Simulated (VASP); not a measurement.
# Dynamics of SnPHO3 at finite temperature, part 3 of 6

Wanted: temperature and structure of SnPHO3 along a short trajectory. The start is a cell from a database of measured crystal structures.

VASP 6.6.1; RPBE; plane waves and PAW (Sn, P, O, H).

So far. Step 4 (Relax the host again, on a new basis): The run ended after 27 ionic steps, 0.031 eV below its first step, once forces and stress met EDIFFG = -0.03.

### 5. Molecular dynamics, ensemble langevin, n steps 150

System of this step: SnPHO3. It takes space group Cc (No. 9, monoclinic). The conventional cell has a = 7.467 Å, b = 14.487 Å, c = 5.008 Å, α = 90.00°, β = 112.48°, γ = 90.00°. Sn has 3 O at 2.16 to 2.18 Å nearest. P has 1 H at 1.41 Å and 3 O at 1.54 to 1.55 Å nearest. Nearest to O lie 1 P at 1.55 Å and 1 Sn at 2.17 Å. O has 1 P at 1.54 Å and 1 Sn at 2.16 Å nearest. Nearest to O lie 1 P at 1.55 Å and 1 Sn at 2.18 Å. H has 1 P at 1.41 Å nearest. Farther neighbours and most contacts between anions are not listed.

Few k-points, a looser threshold and, at fixed cell, a modest cutoff make many steps affordable, at some cost in the accuracy of forces and more in that of pressure. The electronic smearing is set to the highest ionic temperature of the stage, and to no less than 300 K.

File INCAR:

```
SYSTEM = SnPHO3
PREC = Normal
ENCUT = 340
EDIFF = 1E-04
NELM = 120
ISMEAR = -1
SIGMA = 0.1379
LREAL = Auto
ALGO = VeryFast
GGA = RP
NBANDS = 80
LWAVE = .FALSE.
LCHARG = .FALSE.
NCORE = 4
LASPH = .TRUE.
IBRION = 0
NSW = 150
POTIM = 0.5
TEBEG = 1600
TEEND = 1600
ISYM = 0
ISIF = 2
NELMIN = 4
MAXMIX = 40
NBLOCK = 1
RANDOM_SEED = 350737 0 0
NWRITE = 1
MDALGO = 3
LANGEVIN_GAMMA = 10 10 10 10
```

File POSCAR:

```
SnPHO3
1.0
    3.7241125731     -7.2437427363      0.2617186694
    3.7241125731      7.2437427363      0.2617186694
   -4.4682594434      0.0000000000      8.9635601368
Sn P O H
4 4 12 4
Direct
    0.9984606976      0.2980808940      0.3306335374
    0.9984606976      0.2980808940      0.8306335374
    0.2980808940      0.9984606976      0.0806335374
    0.2980808940      0.9984606976      0.5806335374
    0.3412167005      0.6374205309      0.1861811006
    0.3412167005      0.6374205309      0.6861811006
    0.6374205309      0.3412167005      0.4361811006
    0.6374205309      0.3412167005      0.9361811006
    0.2035165681      0.5910950996      0.2849451247
    0.2035165681      0.5910950996      0.7849451247
    0.5910950996      0.2035165681      0.0349451247
    0.5910950996      0.2035165681      0.5349451247
    0.4246175452      0.8503731021      0.1607298164
    0.4246175452      0.8503731021      0.6607298164
    0.8503731021      0.4246175452      0.4107298165
    0.8503731021      0.4246175452      0.9107298164
    0.2304715049      0.4428069761      0.0469443101
    0.2304715049      0.4428069761      0.5469443101
    0.4428069761      0.2304715049      0.2969443101
    0.4428069761      0.2304715049      0.7969443101
    0.5282295258      0.6729908551      0.2621311108
    0.5282295258      0.6729908551      0.7621311107
    0.6729908551      0.5282295258      0.0121311108
    0.6729908551      0.5282295258      0.5121311107
```

File KPOINTS:

```
Automatic mesh
0
Gamma
1 1 1
0 0 0
```

The projector-augmented-wave data sets are Sn, P, O and H (PBE family, release 64).

The run is started by

```sh
mpirun -np 4 vasp_gam
```

The log of the run:

```text
[banner, memory and clock lines left out]
running    4 mpi-ranks, on    1 nodes
 distrk:  each k-point on    4 cores,    1 groups
 distr:  one band on    4 cores,    1 groups

 POSCAR found type information on POSCAR SnP O H
 POSCAR found :  4 types and      24 ions
 [... a notice as in an earlier step ...]

 LDA part: xc-table for (Slater+PW92), standard interpolation
 POSCAR, INCAR and KPOINTS ok, starting setup
 FFT: planning ... GRIDC
 FFT: planning ... GRID_SOFT
 FFT: planning ... GRID
 WAVECAR not read
 prediction of wavefunctions initialized - no I/O
 entering main loop
       N       E                     dE             d eps       ncg     rms          rms(c)
RMM:   1     0.169281820732E+04    0.16928E+04   -0.31221E+04    80   0.758E+02
RMM:   2     0.556085537147E+03   -0.11367E+04   -0.11955E+04    80   0.230E+02
RMM:   3     0.142935959249E+03   -0.41315E+03   -0.48768E+03    80   0.176E+02
RMM:   4    -0.601366238746E+02   -0.20307E+03   -0.17341E+03    80   0.122E+02
RMM:   5    -0.133532736995E+03   -0.73396E+02   -0.58962E+02    80   0.705E+01
RMM:   6    -0.152904305357E+03   -0.19372E+02   -0.16940E+02    80   0.387E+01
RMM:   7    -0.158482812622E+03   -0.55785E+01   -0.51258E+01    80   0.201E+01
RMM:   8    -0.160313865843E+03   -0.18311E+01   -0.16893E+01    80   0.116E+01
RMM:   9    -0.161072597378E+03   -0.75873E+00   -0.73266E+00   170   0.641E+00
RMM:  10    -0.161292950479E+03   -0.22035E+00   -0.21756E+00   184   0.286E+00
RMM:  11    -0.161310241369E+03   -0.17291E-01   -0.15895E-01   187   0.869E-01
RMM:  12    -0.161312339947E+03   -0.20986E-02   -0.20465E-02   181   0.302E-01    0.418E+01
RMM:  13    -0.143155549147E+03    0.18157E+02   -0.71706E+01   272   0.226E+01    0.186E+01
RMM:  14    -0.142355043523E+03    0.80051E+00   -0.91531E-01   166   0.329E+00    0.936E+00
RMM:  15    -0.142217340413E+03    0.13770E+00   -0.83650E-01   165   0.293E+00    0.698E-01
RMM:  16    -0.142229183010E+03   -0.11843E-01   -0.92272E-02   166   0.862E-01    0.489E-01
RMM:  17    -0.142232199002E+03   -0.30160E-02   -0.30587E-02   160   0.522E-01    0.212E-01
RMM:  18    -0.142231438736E+03    0.76027E-03   -0.84616E-03   170   0.232E-01    0.114E-01
RMM:  19    -0.142230965705E+03    0.47303E-03   -0.23832E-03   166   0.137E-01    0.323E-02
RMM:  20    -0.142230942307E+03    0.23398E-04   -0.56059E-04   135   0.564E-02
      1 T=  1602. E= -.13726163E+03 F= -.14223094E+03 E0= -.14223094E+03  EK= 0.49693E+01 SP= 0.00E+00 SK= 0.00E+00
 bond charge predicted
       N       E                     dE             d eps       ncg     rms          rms(c)
RMM:   1    -0.142195491542E+03    0.35474E-01   -0.51352E+00   160   0.816E+00    0.518E-01
RMM:   2    -0.142211761471E+03   -0.16270E-01   -0.21447E-01   160   0.194E+00    0.331E-01
RMM:   3    -0.142213574682E+03   -0.18132E-02   -0.28616E-02   160   0.577E-01    0.178E-01
RMM:   4    -0.142213621156E+03   -0.46475E-04   -0.56691E-03   164   0.229E-01    0.477E-02
RMM:   5    -0.142213774309E+03   -0.15315E-03   -0.17479E-03   165   0.103E-01    0.350E-02
RMM:   6    -0.142213778971E+03   -0.46618E-05   -0.17177E-04   108   0.392E-02
      2 T=  1583. E= -.13730324E+03 F= -.14221378E+03 E0= -.14221378E+03  EK= 0.49105E+01 SP= 0.00E+00 SK= 0.00E+00
[... from here on, the cycles between the ionic steps are left out ...]
      3 T=  1511. E= -.13746663E+03 F= -.14215383E+03 E0= -.14215383E+03  EK= 0.46872E+01 SP= 0.00E+00 SK= 0.00E+00
      5 T=  1448. E= -.13744688E+03 F= -.14193845E+03 E0= -.14193845E+03  EK= 0.44916E+01 SP= 0.00E+00 SK= 0.00E+00
      7 T=  1381. E= -.13738309E+03 F= -.14166842E+03 E0= -.14166841E+03  EK= 0.42853E+01 SP= 0.00E+00 SK= 0.00E+00
      9 T=  1323. E= -.13726803E+03 F= -.14137368E+03 E0= -.14137368E+03  EK= 0.41057E+01 SP= 0.00E+00 SK= 0.00E+00
     11 T=  1200. E= -.13735898E+03 F= -.14108078E+03 E0= -.14108078E+03  EK= 0.37218E+01 SP= 0.00E+00 SK= 0.00E+00
     13 T=  1110. E= -.13737513E+03 F= -.14081860E+03 E0= -.14081859E+03  EK= 0.34435E+01 SP= 0.00E+00 SK= 0.00E+00
     15 T=   970. E= -.13757482E+03 F= -.14058548E+03 E0= -.14058548E+03  EK= 0.30107E+01 SP= 0.00E+00 SK= 0.00E+00
     17 T=   932. E= -.13746660E+03 F= -.14035794E+03 E0= -.14035794E+03  EK= 0.28913E+01 SP= 0.00E+00 SK= 0.00E+00
     19 T=   844. E= -.13761104E+03 F= -.14022976E+03 E0= -.14022975E+03  EK= 0.26187E+01 SP= 0.00E+00 SK= 0.00E+00
     21 T=   838. E= -.13761683E+03 F= -.14021704E+03 E0= -.14021704E+03  EK= 0.26002E+01 SP= 0.00E+00 SK= 0.00E+00
     23 T=   861. E= -.13762490E+03 F= -.14029646E+03 E0= -.14029645E+03  EK= 0.26716E+01 SP= 0.00E+00 SK= 0.00E+00
     25 T=   912. E= -.13758161E+03 F= -.14040993E+03 E0= -.14040993E+03  EK= 0.28283E+01 SP= 0.00E+00 SK= 0.00E+00
     27 T=   938. E= -.13759084E+03 F= -.14050126E+03 E0= -.14050125E+03  EK= 0.29104E+01 SP= 0.00E+00 SK= 0.00E+00
     29 T=   971. E= -.13751069E+03 F= -.14052419E+03 E0= -.14052419E+03  EK= 0.30135E+01 SP= 0.00E+00 SK= 0.00E+00
     31 T=   947. E= -.13752605E+03 F= -.14046309E+03 E0= -.14046309E+03  EK= 0.29370E+01 SP= 0.00E+00 SK= 0.00E+00
     33 T=   956. E= -.13741163E+03 F= -.14037591E+03 E0= -.14037591E+03  EK= 0.29643E+01 SP= 0.00E+00 SK= 0.00E+00
     35 T=  1005. E= -.13716905E+03 F= -.14028639E+03 E0= -.14028639E+03  EK= 0.31173E+01 SP= 0.00E+00 SK= 0.00E+00
     37 T=  1001. E= -.13704675E+03 F= -.14015160E+03 E0= -.14015160E+03  EK= 0.31049E+01 SP= 0.00E+00 SK= 0.00E+00
     39 T=   992. E= -.13686856E+03 F= -.13994475E+03 E0= -.13994475E+03  EK= 0.30762E+01 SP= 0.00E+00 SK= 0.00E+00
     41 T=   950. E= -.13670418E+03 F= -.13965213E+03 E0= -.13965212E+03  EK= 0.29479E+01 SP= 0.00E+00 SK= 0.00E+00
     43 T=   869. E= -.13666775E+03 F= -.13936413E+03 E0= -.13936412E+03  EK= 0.26964E+01 SP= 0.00E+00 SK= 0.00E+00
     45 T=   834. E= -.13653045E+03 F= -.13911719E+03 E0= -.13911717E+03  EK= 0.25867E+01 SP= 0.00E+00 SK= 0.00E+00
     47 T=   761. E= -.13658127E+03 F= -.13894124E+03 E0= -.13894121E+03  EK= 0.23600E+01 SP= 0.00E+00 SK= 0.00E+00
     49 T=   738. E= -.13660394E+03 F= -.13889356E+03 E0= -.13889353E+03  EK= 0.22896E+01 SP= 0.00E+00 SK= 0.00E+00
     51 T=   782. E= -.13655973E+03 F= -.13898525E+03 E0= -.13898524E+03  EK= 0.24255E+01 SP= 0.00E+00 SK= 0.00E+00
     53 T=   791. E= -.13669920E+03 F= -.13915439E+03 E0= -.13915438E+03  EK= 0.24552E+01 SP= 0.00E+00 SK= 0.00E+00
     55 T=   805. E= -.13688894E+03 F= -.13938588E+03 E0= -.13938587E+03  EK= 0.24969E+01 SP= 0.00E+00 SK= 0.00E+00
     57 T=   884. E= -.13688477E+03 F= -.13962565E+03 E0= -.13962565E+03  EK= 0.27409E+01 SP= 0.00E+00 SK= 0.00E+00
     59 T=   877. E= -.13704996E+03 F= -.13977188E+03 E0= -.13977187E+03  EK= 0.27219E+01 SP= 0.00E+00 SK= 0.00E+00
     61 T=   921. E= -.13693918E+03 F= -.13979660E+03 E0= -.13979659E+03  EK= 0.28574E+01 SP= 0.00E+00 SK= 0.00E+00
     63 T=   980. E= -.13678942E+03 F= -.13983025E+03 E0= -.13983025E+03  EK= 0.30408E+01 SP= 0.00E+00 SK= 0.00E+00
     65 T=  1013. E= -.13687746E+03 F= -.14002123E+03 E0= -.14002122E+03  EK= 0.31438E+01 SP= 0.00E+00 SK= 0.00E+00
     67 T=  1026. E= -.13704366E+03 F= -.14022754E+03 E0= -.14022753E+03  EK= 0.31839E+01 SP= 0.00E+00 SK= 0.00E+00
     69 T=  1062. E= -.13701302E+03 F= -.14030827E+03 E0= -.14030826E+03  EK= 0.32952E+01 SP= 0.00E+00 SK= 0.00E+00
     71 T=  1018. E= -.13707631E+03 F= -.14023402E+03 E0= -.14023401E+03  EK= 0.31577E+01 SP= 0.00E+00 SK= 0.00E+00
     73 T=  1041. E= -.13684849E+03 F= -.14007939E+03 E0= -.14007938E+03  EK= 0.32309E+01 SP= 0.00E+00 SK= 0.00E+00
     75 T=   970. E= -.13690732E+03 F= -.13991568E+03 E0= -.13991567E+03  EK= 0.30084E+01 SP= 0.00E+00 SK= 0.00E+00
     77 T=   911. E= -.13697225E+03 F= -.13979932E+03 E0= -.13979931E+03  EK= 0.28271E+01 SP= 0.00E+00 SK= 0.00E+00
     79 T=   854. E= -.13706520E+03 F= -.13971436E+03 E0= -.13971435E+03  EK= 0.26492E+01 SP= 0.00E+00 SK= 0.00E+00
     81 T=   866. E= -.13699325E+03 F= -.13967883E+03 E0= -.13967882E+03  EK= 0.26856E+01 SP= 0.00E+00 SK= 0.00E+00
     83 T=   906. E= -.13688403E+03 F= -.13969340E+03 E0= -.13969339E+03  EK= 0.28094E+01 SP= 0.00E+00 SK= 0.00E+00
     85 T=   956. E= -.13676849E+03 F= -.13973402E+03 E0= -.13973401E+03  EK= 0.29655E+01 SP= 0.00E+00 SK= 0.00E+00
     87 T=  1030. E= -.13657634E+03 F= -.13977160E+03 E0= -.13977159E+03  EK= 0.31953E+01 SP= 0.00E+00 SK= 0.00E+00
     89 T=  1081. E= -.13634842E+03 F= -.13970205E+03 E0= -.13970204E+03  EK= 0.33536E+01 SP= 0.00E+00 SK= 0.00E+00
     91 T=   954. E= -.13649150E+03 F= -.13945083E+03 E0= -.13945082E+03  EK= 0.29593E+01 SP= 0.00E+00 SK= 0.00E+00
     93 T=   855. E= -.13646203E+03 F= -.13911547E+03 E0= -.13911545E+03  EK= 0.26534E+01 SP= 0.00E+00 SK= 0.00E+00
     95 T=   849. E= -.13634934E+03 F= -.13898357E+03 E0= -.13898355E+03  EK= 0.26342E+01 SP= 0.00E+00 SK= 0.00E+00
     97 T=   906. E= -.13632920E+03 F= -.13913871E+03 E0= -.13913869E+03  EK= 0.28095E+01 SP= 0.00E+00 SK= 0.00E+00
     99 T=   915. E= -.13637185E+03 F= -.13921031E+03 E0= -.13921029E+03  EK= 0.28385E+01 SP= 0.00E+00 SK= 0.00E+00
    101 T=   961. E= -.13612739E+03 F= -.13910976E+03 E0= -.13910973E+03  EK= 0.29824E+01 SP= 0.00E+00 SK= 0.00E+00
    103 T=   886. E= -.13612543E+03 F= -.13887433E+03 E0= -.13887430E+03  EK= 0.27489E+01 SP= 0.00E+00 SK= 0.00E+00
    105 T=   844. E= -.13602010E+03 F= -.13863700E+03 E0= -.13863697E+03  EK= 0.26169E+01 SP= 0.00E+00 SK= 0.00E+00
    107 T=   764. E= -.13610252E+03 F= -.13847164E+03 E0= -.13847160E+03  EK= 0.23691E+01 SP= 0.00E+00 SK= 0.00E+00
    109 T=   721. E= -.13619801E+03 F= -.13843358E+03 E0= -.13843355E+03  EK= 0.22356E+01 SP= 0.00E+00 SK= 0.00E+00
    111 T=   762. E= -.13618314E+03 F= -.13854778E+03 E0= -.13854774E+03  EK= 0.23646E+01 SP= 0.00E+00 SK= 0.00E+00
    113 T=   804. E= -.13626663E+03 F= -.13876111E+03 E0= -.13876107E+03  EK= 0.24945E+01 SP= 0.00E+00 SK= 0.00E+00
    115 T=   866. E= -.13633220E+03 F= -.13901801E+03 E0= -.13901798E+03  EK= 0.26858E+01 SP= 0.00E+00 SK= 0.00E+00
    117 T=   952. E= -.13627103E+03 F= -.13922295E+03 E0= -.13922292E+03  EK= 0.29519E+01 SP= 0.00E+00 SK= 0.00E+00
    119 T=   958. E= -.13628363E+03 F= -.13925615E+03 E0= -.13925613E+03  EK= 0.29725E+01 SP= 0.00E+00 SK= 0.00E+00
    121 T=   934. E= -.13620141E+03 F= -.13910011E+03 E0= -.13910010E+03  EK= 0.28987E+01 SP= 0.00E+00 SK= 0.00E+00
    123 T=   887. E= -.13620293E+03 F= -.13895559E+03 E0= -.13895557E+03  EK= 0.27527E+01 SP= 0.00E+00 SK= 0.00E+00
    125 T=   996. E= -.13595310E+03 F= -.13904299E+03 E0= -.13904298E+03  EK= 0.30899E+01 SP= 0.00E+00 SK= 0.00E+00
    127 T=  1107. E= -.13589149E+03 F= -.13932703E+03 E0= -.13932701E+03  EK= 0.34355E+01 SP= 0.00E+00 SK= 0.00E+00
    129 T=  1233. E= -.13572070E+03 F= -.13954622E+03 E0= -.13954619E+03  EK= 0.38255E+01 SP= 0.00E+00 SK= 0.00E+00
    131 T=  1177. E= -.13587990E+03 F= -.13953008E+03 E0= -.13953006E+03  EK= 0.36502E+01 SP= 0.00E+00 SK= 0.00E+00
    133 T=  1091. E= -.13597120E+03 F= -.13935451E+03 E0= -.13935449E+03  EK= 0.33833E+01 SP= 0.00E+00 SK= 0.00E+00
    135 T=  1060. E= -.13588789E+03 F= -.13917528E+03 E0= -.13917525E+03  EK= 0.32874E+01 SP= 0.00E+00 SK= 0.00E+00
    137 T=  1031. E= -.13587166E+03 F= -.13907002E+03 E0= -.13906999E+03  EK= 0.31984E+01 SP= 0.00E+00 SK= 0.00E+00
    139 T=  1035. E= -.13585181E+03 F= -.13906159E+03 E0= -.13906156E+03  EK= 0.32098E+01 SP= 0.00E+00 SK= 0.00E+00
    141 T=  1169. E= -.13550007E+03 F= -.13912661E+03 E0= -.13912658E+03  EK= 0.36265E+01 SP= 0.00E+00 SK= 0.00E+00
    143 T=  1205. E= -.13550702E+03 F= -.13924437E+03 E0= -.13924434E+03  EK= 0.37373E+01 SP= 0.00E+00 SK= 0.00E+00
    145 T=  1203. E= -.13558758E+03 F= -.13932068E+03 E0= -.13932065E+03  EK= 0.37331E+01 SP= 0.00E+00 SK= 0.00E+00
    147 T=  1251. E= -.13548306E+03 F= -.13936523E+03 E0= -.13936521E+03  EK= 0.38822E+01 SP= 0.00E+00 SK= 0.00E+00
    149 T=  1214. E= -.13557117E+03 F= -.13933784E+03 E0= -.13933782E+03  EK= 0.37667E+01 SP= 0.00E+00 SK= 0.00E+00
 bond charge predicted
 prediction of wavefunctions
       N       E                     dE             d eps       ncg     rms          rms(c)
RMM:   1    -0.139282277736E+03    0.55563E-01   -0.98916E-02   160   0.114E+00    0.886E-02
RMM:   2    -0.139282596055E+03   -0.31832E-03   -0.42507E-03   160   0.266E-01    0.382E-02
RMM:   3    -0.139282652473E+03   -0.56418E-04   -0.70085E-04   148   0.845E-02    0.281E-02
RMM:   4    -0.139282655970E+03   -0.34972E-05   -0.15715E-04   104   0.356E-02
    150 T=  1173. E= -.13564422E+03 F= -.13928266E+03 E0= -.13928264E+03  EK= 0.36384E+01 SP= 0.00E+00 SK= 0.00E+00
 bond charge predicted
 prediction of wavefunctions
 wavefunctions rotated
```

Elapsed: 8.6 min, on 4 MPI ranks of Intel Xeon Platinum 8175M at 2.50GHz (Skylake/Cascade Lake), shared host; peak memory 0.69 GiB.

Parts of OUTCAR (step 5):

```text
   k-points           NKPTS =      1   k-points in BZ     NKDIM =      1   number of bands    NBANDS=     80

   ENCUT  =  340.0 eV  24.99 Ry    5.00 a.u.  12.25 12.25 15.06*2*pi/ulx,y,z

   NELECT =     112.0000    total number of electrons

 E-fermi :   1.2001

 k-point     1 :       0.0000    0.0000    0.0000
  band No.  band energies     occupation
    ...
     52      -1.5294      2.00000
     53      -1.3015      2.00000
     54      -1.1695      2.00000
     55      -1.1392      2.00000
     56      -0.4853      1.99999
     57       2.9353      0.00001
     58       3.0493      0.00000
     59       3.4700      0.00000
     60       3.7016      0.00000
     61       3.9609      0.00000
    ...

  Total      -31.2819220    -21.6417440    -15.8459504      2.0684930      0.8438452      0.4704893
  in kB     -100.1275803    -69.2711740    -50.7199230      6.6208592      2.7009906      1.5059484
  external PRESSURE =     -73.3728924 kB  Pullay stress =       0.0000000 kB

 POSITION                                       TOTAL-FORCE (eV/Angst)
 -----------------------------------------------------------------------------------
      3.25030     -4.80575      3.20634         1.048572     -0.906212      0.357656
     -2.58156      1.96674      7.34376        -0.039085      1.197560      1.577471
      4.36778      5.13609      1.19321        -0.613536     -0.053646     -3.660128
      2.11730      4.85139      5.57661        -0.097519     -0.326323      0.601194
      2.96980      2.25190      2.11705        -0.727243      1.982676     -1.264033
      0.46685      2.09593      6.52156        -0.548680      1.421953      0.706789
      1.53030     -2.17310      4.08936         3.777736      0.650824     -1.521605
     -0.44695     -2.19316      8.57277        -1.447187     -2.132985      1.904223
      1.71452      2.93659      2.85720         1.085093     -0.823299     -0.578514
     -0.72732      2.91682      7.10487         0.537935      0.748413      0.986681
      2.70407     -2.66867      0.30738         0.506935      0.046580      0.204128
      0.34908     -2.98314      4.47760        -1.842268     -0.699971      2.173009
      4.19575      3.32393      2.17653        -1.547118     -2.743580     -0.145027
      1.84282      2.77606      6.48014         0.540942      1.023245      0.392348
      2.87548     -3.11641      4.34091        -2.158901      2.400188     -0.845100
      0.59583     -3.30129      8.53070         0.496250     -1.091361     -0.444101
      2.58179      1.72774      0.69532         0.511311      0.024632      1.289123
     -0.01707      1.65495      5.21100        -0.865347     -1.723611     -4.601715
      1.18454     -1.51226      2.68627         1.877026      0.682735      3.366513
     -0.72069     -1.54058      7.26727        -0.887737      1.006558     -3.782119
      3.54790      1.23414      2.90292        -0.391350     -0.211375     -0.033947
      0.49744      0.96719      7.24621         0.743025     -1.273048      1.301411
      0.12080     -1.20673      9.27812         0.646914      1.225917      1.231696
      2.01845     -0.96928      4.66400        -0.601906     -0.378949      0.795354
 -----------------------------------------------------------------------------------
    total drift:                                0.003862      0.046923      0.011305

  FREE ENERGIE OF THE ION-ELECTRON SYSTEM (eV)
  ---------------------------------------------------
  free  energy   TOTEN  =      -139.2826559698 eV

  energy  without entropy=     -139.2826182804  energy(sigma->0) =     -139.28263713

[... 6 further parts left out ...]
```

The trajectory, sampled:

```
time (fs)  T (K)  potential (meV/atom)
      0.5   1602                   0.0
      5.5   1200                  47.9
     10.5    838                  83.9
     15.5    947                  73.7
     20.5    950                 107.5
     25.5    782                 135.2
     30.5    921                 101.4
     35.5   1018                  83.2
     40.0    854                 105.8
     45.0   1010                 109.7
     50.0    949                 126.9
     55.0    735                 156.8
     60.0    953                 126.5
     65.0   1232                 111.0
     70.0   1120                 131.0
     75.0   1173                 122.8
```

Mean square displacement at the end: Sn 0.060 Å², P 0.039 Å², O 0.12 Å², H 0.16 Å².

Positions (Å) and forces (eV/Å) at 75.0 fs:

```xyz
24
Lattice="3.724 -7.244 0.262 3.724 7.244 0.262 -4.468 0.000 8.964" Properties=species:S:1:pos:R:3:forces:R:3 pbc="T T T"
Sn    3.250   -4.806    3.206    1.049   -0.906    0.358
Sn   -2.582    1.967    7.344   -0.039    1.198    1.577
Sn    4.368    5.136    1.193   -0.614   -0.054   -3.660
Sn    2.117    4.851    5.577   -0.098   -0.326    0.601
P     2.970    2.252    2.117   -0.727    1.983   -1.264
P     0.467    2.096    6.522   -0.549    1.422    0.707
P     1.530   -2.173    4.089    3.778    0.651   -1.522
P    -0.447   -2.193    8.573   -1.447   -2.133    1.904
O     1.715    2.937    2.857    1.085   -0.823   -0.579
O    -0.727    2.917    7.105    0.538    0.748    0.987
O     2.704   -2.669    0.307    0.507    0.047    0.204
O     0.349   -2.983    4.478   -1.842   -0.700    2.173
O     4.196    3.324    2.177   -1.547   -2.744   -0.145
O     1.843    2.776    6.480    0.541    1.023    0.392
O     2.875   -3.116    4.341   -2.159    2.400   -0.845
O     0.596   -3.301    8.531    0.496   -1.091   -0.444
O     2.582    1.728    0.695    0.511    0.025    1.289
O    -0.017    1.655    5.211   -0.865   -1.724   -4.602
O     1.185   -1.512    2.686    1.877    0.683    3.367
O    -0.721   -1.541    7.267   -0.888    1.007   -3.782
H     3.548    1.234    2.903   -0.391   -0.211   -0.034
H     0.497    0.967    7.246    0.743   -1.273    1.301
H     0.121   -1.207    9.278    0.647    1.226    1.232
H     2.018   -0.969    4.664   -0.602   -0.379    0.795
```

This step gave:

- electronic cycles: 618
- electrons: 112
- mean temperature over the second half: 979.2 K
- mean potential energy over the second half: -5.801 eV/atom

[end of part 3 of 6]

[Lines on the potential files, build, host, timing and source positions are cut from VASP's logs without a mark.]

[Logs are printed without paths, hosts, clocks, repeated set-up lines and the standing remarks that a program may print on its own settings, such as how far it seeks lower states.]

[Hosts, paths, dates, database ids (printed as entryN), source tags and the programs' standing remarks are cut or masked in the printed files.]

[Runs that stopped without an error message from VASP are left out.]
